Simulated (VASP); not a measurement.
A run of VASP 6.6.1:

Contents of INCAR:

```
SYSTEM = PdPt
ALGO     = Normal         ! electronic algorithm
EDIFF    = 1E-7           ! SCF threshold, eV
EDIFFG   = -0.005         ! ionic threshold
ENCUT    = 600            ! plane-wave cutoff, eV
GGA      = PE             ! functional
IBRION   = 2              ! ionic algorithm
ISIF     = 3              ! what is computed and relaxed
ISMEAR   = -1             ! smearing method
LASPH    = .True.         ! aspherical terms in the spheres
LCHARG   = .False.        ! write CHGCAR
LREAL    = .False.        ! projectors in reciprocal space
LWAVE    = .False.        ! write WAVECAR
NELM     = 60             ! most SCF steps
NSW      = 60             ! ionic steps
PREC     = Accurate       ! precision mode
SIGMA    = 0.05           ! smearing width, eV
```

The input KPOINTS:

```
k-points
0
Gamma
  11 11 11
  0 0 0
```

POSCAR

```
PdPt
1.0
    1.3834012978      0.7987071117      4.5603668681
   -1.3834012978      0.7987071117      4.5603668681
    0.0000000000     -1.5974142234      4.5603668681
Pt Pd
1 1
Direct
    0.5000000000      0.5000000000      0.5000000000
    0.0000000000      0.0000000000      0.0000000000
```

Potentials or basis: VASP PAW PBE potentials, release 64 (Pt, Pd).

The run is started by

```bash
$ cat potpaw_PBE.64/Pt/POTCAR potpaw_PBE.64/Pd/POTCAR > POTCAR
$ mpirun -np 1 vasp_std > vasp.out
```

Hardware: 1 thread of Intel(R) Xeon(R) Platinum 8488C (Sapphire Rapids) (shared host).

Task: Estimate the wall time of this run.

Result: Wall time 14 min on 1 thread of Intel(R) Xeon(R) Platinum 8488C (Sapphire Rapids), with other jobs on the host, peak memory 0.32 GiB. Counts: scf iterations 72, k points 146, ion steps 9.
